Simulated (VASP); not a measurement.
# Al4Ag3 in VASP: work function with PBE

Aim: the work function of Al4Ag3 with PBE.

Everything below comes from runs of VASP 6.6.1. Logs are shortened: lines on timing, memory, paths and dates and some standing lists are left out, and cuts for length are marked.

**1. The undisturbed crystal**

The cell holds a slab with vacuum, 7 atoms: a = 2.926 Å, b = 2.926 Å, c = 28.283 Å, α = 90.00°, β = 90.00°, γ = 120.00°.

**2. Work function, PBE (the (0 0 1) slab of AlAg, cut from the database cell, not relaxed)**

Input file INCAR:

```
SYSTEM = Al4Ag3
PREC     = Accurate       ! precision mode
ENCUT    = 520            ! plane-wave cutoff, eV
EDIFF    = 1E-6           ! SCF threshold, eV
ISMEAR   = 0              ! smearing method
SIGMA    = 0.05           ! smearing width, eV
LREAL    = .FALSE.        ! projectors in reciprocal space
LASPH    = .TRUE.         ! aspherical terms in the spheres
NELM     = 60             ! most SCF steps
ALGO     = Normal         ! electronic algorithm
ISIF     = 2              ! what is computed and relaxed
LWAVE    = .FALSE.        ! write WAVECAR
LCHARG   = .TRUE.         ! write CHGCAR
LDIPOL   = .TRUE.       
IDIPOL   = 3            
DIPOL    = 0.5 0.5 0.500
GGA      = PE             ! functional
LELF     = .TRUE.         ! ELF
LVHAR    = .TRUE.       
LVACPOTAV= .TRUE.
```

Input file KPOINTS:

```
Automatic mesh
0
G
  10 10 1
  0 0 0
```

Input file POSCAR:

```
Al4Ag3
1.0
    2.9263865524      0.0000000000      0.0000000000
   -1.4631932762      2.5343250957      0.0000000000
    0.0000000000      0.0000000000     28.2828132900
Al Ag
4 3
Direct
    0.0000000000      0.0000000000      0.2651787120
    0.0000000000      0.0000000000      0.4217262373
    0.0000000000      0.0000000000      0.5782737627
    0.0000000000      0.0000000000      0.7348212880
    0.6666666700      0.3333333400      0.3434524747
    0.6666666700      0.3333333400      0.5000000000
    0.6666666700      0.3333333400      0.6565475253
```

Potentials or basis: VASP PAW PBE potentials, release 64 (Al, Ag).

Started as:

```console
$ cat potpaw_PBE.64/Al/POTCAR potpaw_PBE.64/Ag/POTCAR > POTCAR
$ mpirun -np 1 vasp_std > vasp.out
```

OUTCAR:

```text
SYSTEM = Al4Ag3
   PREC = Accurate
   ENCUT = 520
   EDIFF = 1E-6
   ISMEAR = 0
   LREAL = .FALSE.
   LASPH = .TRUE.
   NELM = 60
   ISIF = 2
   GGA = PE

 ion  position               nearest neighbor table
   1  0.000  0.000  0.265-   5 2.78   5 2.78   5 2.78
   2  0.000  0.000  0.422-   5 2.78   6 2.78   5 2.78   5 2.78   6 2.78   6 2.78
   3  0.000  0.000  0.578-   7 2.78   6 2.78   7 2.78   7 2.78   6 2.78   6 2.78
   4  0.000  0.000  0.735-   7 2.78   7 2.78   7 2.78
   5  0.667  0.333  0.343-   2 2.78   1 2.78   2 2.78   2 2.78   1 2.78   1 2.78
   6  0.667  0.333  0.500-   2 2.78   3 2.78   2 2.78   3 2.78   2 2.78   3 2.78
   7  0.667  0.333  0.657-   3 2.78   4 2.78   3 2.78   3 2.78   4 2.78   4 2.78

  LATTYP: Found a hexagonal cell.
 ALAT       =     2.9263865524
 C/A-ratio  =     9.6647564440

  Lattice vectors:

 A1 = (   2.9263865524,   0.0000000000,   0.0000000000)
 A2 = (  -1.4631932762,   2.5343250957,   0.0000000000)
 A3 = (   0.0000000000,   0.0000000000,  28.2828132900)

Analysis of symmetry for initial positions (statically):
=====================================================================
 Subroutine PRICEL returns:
 Original cell was already a primitive cell.

 Routine SETGRP: Setting up the symmetry group for a
 hexagonal supercell.

 Subroutine GETGRP returns: Found 12 space group operations
 (whereof 12 operations were pure point group operations)
 out of a pool of 24 trial point group operations.

The static configuration has the point symmetry D_3h.

Analysis of symmetry for dynamics (positions and initial velocities):
=====================================================================
 Subroutine PRICEL returns:
 Original cell was already a primitive cell.

 Routine SETGRP: Setting up the symmetry group for a
 hexagonal supercell.

 Subroutine GETGRP returns: Found 12 space group operations
 (whereof 12 operations were pure point group operations)
 out of a pool of 24 trial point group operations.

The dynamic configuration has the point symmetry D_3h.

 Subroutine INISYM returns: Found 12 space group operations
 (whereof 12 operations are pure point group operations),
 and found     1 'primitive' translations

----------------------------------------------------------------------------------------

                                     Primitive cell

  volume of cell :     209.7571

  direct lattice vectors                    reciprocal lattice vectors
     2.926386552  0.000000000  0.000000000     0.341718355  0.197291184  0.000000000
    -1.463193276  2.534325096  0.000000000     0.000000000  0.394582369  0.000000000
     0.000000000  0.000000000 28.282813290     0.000000000  0.000000000  0.035357162

  length of vectors
     2.926386552  2.926386552 28.282813290     0.394582369  0.394582369  0.035357162

  position of ions in fractional coordinates (direct lattice)
     0.000000000  0.000000000  0.265178712
     0.000000000  0.000000000  0.421726237
     0.000000000  0.000000000  0.578273763
     0.000000000  0.000000000  0.734821288
     0.666666670  0.333333340  0.343452475
     0.666666670  0.333333340  0.500000000
     0.666666670  0.333333340  0.656547525

  ion indices of the primitive-cell ions
   primitive index   ion index
                 1           1
                 2           2
                 3           3
                 4           4
                 5           5
                 6           6
                 7           7

----------------------------------------------------------------------------------------

 KPOINTS: Automatic mesh

Automatic generation of k-mesh.
 Grid dimensions read from file:
 generate k-points for:   10   10    1

 Generating k-lattice:

  Cartesian coordinates                     Fractional coordinates (reciprocal lattice)
     0.034171836  0.019729118  0.000000000     0.100000000  0.000000000  0.000000000
     0.000000000  0.039458237  0.000000000     0.000000000  0.100000000  0.000000000
     0.000000000  0.000000000  0.035357162     0.000000000  0.000000000  1.000000000

  Length of vectors
     0.039458237  0.039458237  0.035357162

  Shift w.r.t. Gamma in fractional coordinates (k-lattice)
     0.000000000  0.000000000  0.000000000

 Subroutine IBZKPT returns following result:
 ===========================================

 Found     14 irreducible k-points:

 Following reciprocal coordinates:
            Coordinates               Weight
  0.000000  0.000000  0.000000      1.000000
  0.100000  0.000000  0.000000      6.000000
  0.200000  0.000000  0.000000      6.000000
  0.300000  0.000000  0.000000      6.000000
  0.400000  0.000000  0.000000      6.000000
  0.500000  0.000000  0.000000      3.000000
  0.100000  0.100000  0.000000      6.000000
  0.200000  0.100000  0.000000     12.000000
  0.300000  0.100000  0.000000     12.000000
  0.400000  0.100000  0.000000     12.000000
  0.200000  0.200000  0.000000      6.000000
  0.300000  0.200000  0.000000     12.000000
  0.400000  0.200000  0.000000      6.000000
  0.300000  0.300000  0.000000      6.000000
   k-points           NKPTS =     14   k-points in BZ     NKDIM =     14   number of bands    NBANDS=     27
   number of dos      NEDOS =    301   number of ions     NIONS =      7
   total plane-waves  NPLWV = 120960
   dimension x,y,z NGX =    24 NGY =   24 NGZ =  210
   dimension x,y,z NGXF=    48 NGYF=   48 NGZF=  420
   ions per type =               4   3
   NGX,Y,Z   is equivalent  to a cutoff of  13.63, 13.63, 12.34 a.u.
   NGXF,Y,Z  is equivalent  to a cutoff of  27.27, 27.27, 24.69 a.u.
 SYSTEM =  Al4Ag3
   PREC   = accura    normal or accurate (medium, high low for compatibility)
   ISTART =      0    job   : 0-new  1-cont  2-samecut
   ICHARG =      2    charge: 1-file 2-atom 10-const
   ISPIN  =      1    spin polarized calculation?
   LNONCOLLINEAR =      F non collinear calculations
   LSORBIT =      F    spin-orbit coupling
   LASPH  =      T    aspherical Exc in radial PAW
   ENCUT  =  520.0 eV  38.22 Ry    6.18 a.u.   5.44  5.44 52.59*2*pi/ulx,y,z
   NELM   =     60;   NELMIN=  2; NELMDL= -5     # of ELM steps
   EDIFF  = 0.1E-05   stopping-criterion for ELM
   LREAL  =      F    real-space projection
   EDIFFG = 0.1E-04   stopping-criterion for IOM
   NSW    =      0    number of steps for IOM
   IBRION =     -1    ionic relax: 0-MD 1-quasi-New 2-CG
   NFREE  =      0    steps in history (QN), initial steepest desc. (CG)
   ISIF   =      2    stress and relaxation
   ISYM   =      2    0-nonsym 1-usesym 2-fastsym
   POTIM  = 0.5000    time-step for ionic-motion
   TEBEG  =    0.0;   TEEND  =   0.0 temperature during run
   PSTRESS=    0.0 pullay stress
   NELECT =      45.0000    total number of electrons
   NUPDOWN=      -1.0000    fix difference up-down
   EMIN   =  10.00;   EMAX   =-10.00  energy-range for DOS
   EFERMI =   0.00;   METHOD = LEGACY
   ISMEAR =     0;   SIGMA  =   0.05  broadening in eV -4-tet -1-fermi 0-gaus
   EFERMI_NEDOS =   21; number of points for ismear=-14 and -15
   IALGO  =     38    algorithm
   IMIX   =      4    mixing-type and parameters
     AMIX     =   0.40;   BMIX     =  1.00
     AMIX_MAG =   1.60;   BMIX_MAG =  1.00
  volume/ion in A,a.u.               =      29.97       202.22
  Fermi-wavevector in a.u.,A,eV,Ry     =   0.980032  1.851991 13.067881  0.960462
  Thomas-Fermi vector in A             =   2.110931
   LORBIT       =      0    0 simple, 1 ext, 2 COOP (PROOUT), +10 PAW based schemes
   GGA     = PE    functional components
   LHFCALC =     F    Hartree Fock is set to
   AEXX    =    0.0000 exact exchange contribution
   IVDW    =     0    specifies the selected vdW correction
   LEPSILON=     F    determine dielectric tensor
   LRPA    =     F    only Hartree local field effects (RPA)
 non-spin polarized calculation
 Gauss-broadening in eV      SIGMA  =   0.05
  energy-cutoff  :      520.00
  volume of cell :      209.76
 maximum number of plane-waves:      5739
 NGX is ok and might be reduce to    24
   NGX = 11   NGY = 11   NGZ =105

 dipolmoment           0.000000      0.000000      0.000000 electrons x Angstroem

 number of electron      45.0000006 magnetization

 dipolmoment           0.000000      0.000000     -0.000000 electrons x Angstroem

 Free energy of the ion-electron system (eV)
  ---------------------------------------------------
  ext. energy  EPLUGINS =         0.00000000
  ---------------------------------------------------
  free energy    TOTEN  =       -22.42689083 eV

  energy without entropy =      -22.41513438  energy(sigma->0) =      -22.42101261

 E-fermi :   2.9061     XC(G=0):  -6.7992

 val. band max:        2.9046865147   @ k =   0.3000   0.1000   0.0000
 cond. band min:       2.9177625658   @ k =   0.3000   0.2000   0.0000
 fundamental gap:      0.0130760510
 Fermi energy:         2.9060644064

 k-point     1 :       0.0000    0.0000    0.0000
  band No.  band energies     occupation
      1      -7.2094      2.00000
      2      -6.7551      2.00000
      3      -6.0040      2.00000
      4      -5.6478      2.00000
      5      -4.1982      2.00000
      6      -3.8864      2.00000
[... 19 lines left out ...]
     26       6.4751      0.00000
     27       7.6021      0.00000

 k-point     2 :       0.1000    0.0000    0.0000
  band No.  band energies     occupation
      1      -6.9771      2.00000
      2      -6.5304      2.00000
      3      -5.7860      2.00000
      4      -5.4722      2.00000
      5      -3.9931      2.00000
      6      -3.7221      2.00000
[... 352 lines left out ...]
 k-point    14 :       0.3000    0.3000    0.0000
  band No.  band energies     occupation
      1      -3.6056      2.00000
      2      -3.4446      2.00000
      3      -3.2733      2.00000
      4      -3.0628      2.00000
      5      -3.0568      2.00000
      6      -2.9717      2.00000
[... 19 lines left out ...]
     26       3.4318      0.00000
     27       4.0785      0.00000

------------------------ aborting loop because EDIFF is reached ----------------------------------------

  FORCE on cell =-STRESS in cart. coord.  units (eV):
  Direction    XX          YY          ZZ          XY          YZ          ZX
  --------------------------------------------------------------------------------------
  -------------------------------------------------------------------------------------
  Total       -0.5439722     -0.5439722      3.3110408      0.0000000      0.0000000      0.0000000
  in kB       -4.1549964     -4.1549964     25.2905623      0.0000000      0.0000000      0.0000000
  external PRESSURE =       5.6601899 kB  Pullay stress =       0.0000000 kB

 VOLUME and BASIS-vectors are now :
 -----------------------------------------------------------------------------
  energy-cutoff  :      520.00
  volume of cell :      209.76
      direct lattice vectors                 reciprocal lattice vectors
     2.926386552  0.000000000  0.000000000     0.341718355  0.197291184  0.000000000
    -1.463193276  2.534325096  0.000000000     0.000000000  0.394582369  0.000000000
     0.000000000  0.000000000 28.282813290     0.000000000  0.000000000  0.035357162

 POSITION                                       TOTAL-FORCE (eV/Angst)
 -----------------------------------------------------------------------------------
      0.00000      0.00000      7.50000        -0.000000      0.000000     -0.478638
      0.00000      0.00000     11.92760        -0.000000      0.000000      0.071192
      0.00000      0.00000     16.35521        -0.000000      0.000000     -0.071192
      0.00000      0.00000     20.78281        -0.000000      0.000000      0.478638
      1.46319      0.84478      9.71380         0.000000     -0.000000      0.305621
      1.46319      0.84478     14.14141        -0.000000      0.000000      0.000000
      1.46319      0.84478     18.56901         0.000000     -0.000000     -0.305621
 -----------------------------------------------------------------------------------
    total drift:                                0.000000     -0.000014     -0.000000

  FREE ENERGIE OF THE ION-ELECTRON SYSTEM (eV)
  ---------------------------------------------------
  free  energy   TOTEN  =       -22.4268908320 eV

  energy  without entropy=      -22.4151343785  energy(sigma->0) =      -22.42101261

 vacuum level on the upper side and lower side of the slab         7.229         7.229
```

It took 2.3 min on 1 thread of Intel Xeon Platinum 8488C (Sapphire Rapids), shared host; peak memory 0.35 GiB.

What came out:

* Free energy: -22.4269 eV
* Largest force: 0.479 eV/Å
* Band gap on the k mesh: none (metal or under the smearing width)
* Work function of the upper face: 4.32 eV
* Work function of the lower face: 4.32 eV

Forces on the atoms (eV/Å):
```
Al   0.000  0.000 -0.479
Al   0.000  0.000  0.071
Al   0.000  0.000 -0.071
Al   0.000  0.000  0.479
Ag   0.000  0.000  0.306
Ag   0.000  0.000  0.000
Ag   0.000  0.000 -0.306
```

Levels at points of the mesh, in eV from the Fermi level:
```
           k point  band 21  band 22  band 23  band 24  band 25  band 26
(0.00, 0.00, 0.00)    -4.40    -2.85    -2.21     1.40     2.75     3.57
(0.50, 0.00, 0.00)    -2.04    -1.78    -1.02    -0.16     1.26     1.61
```
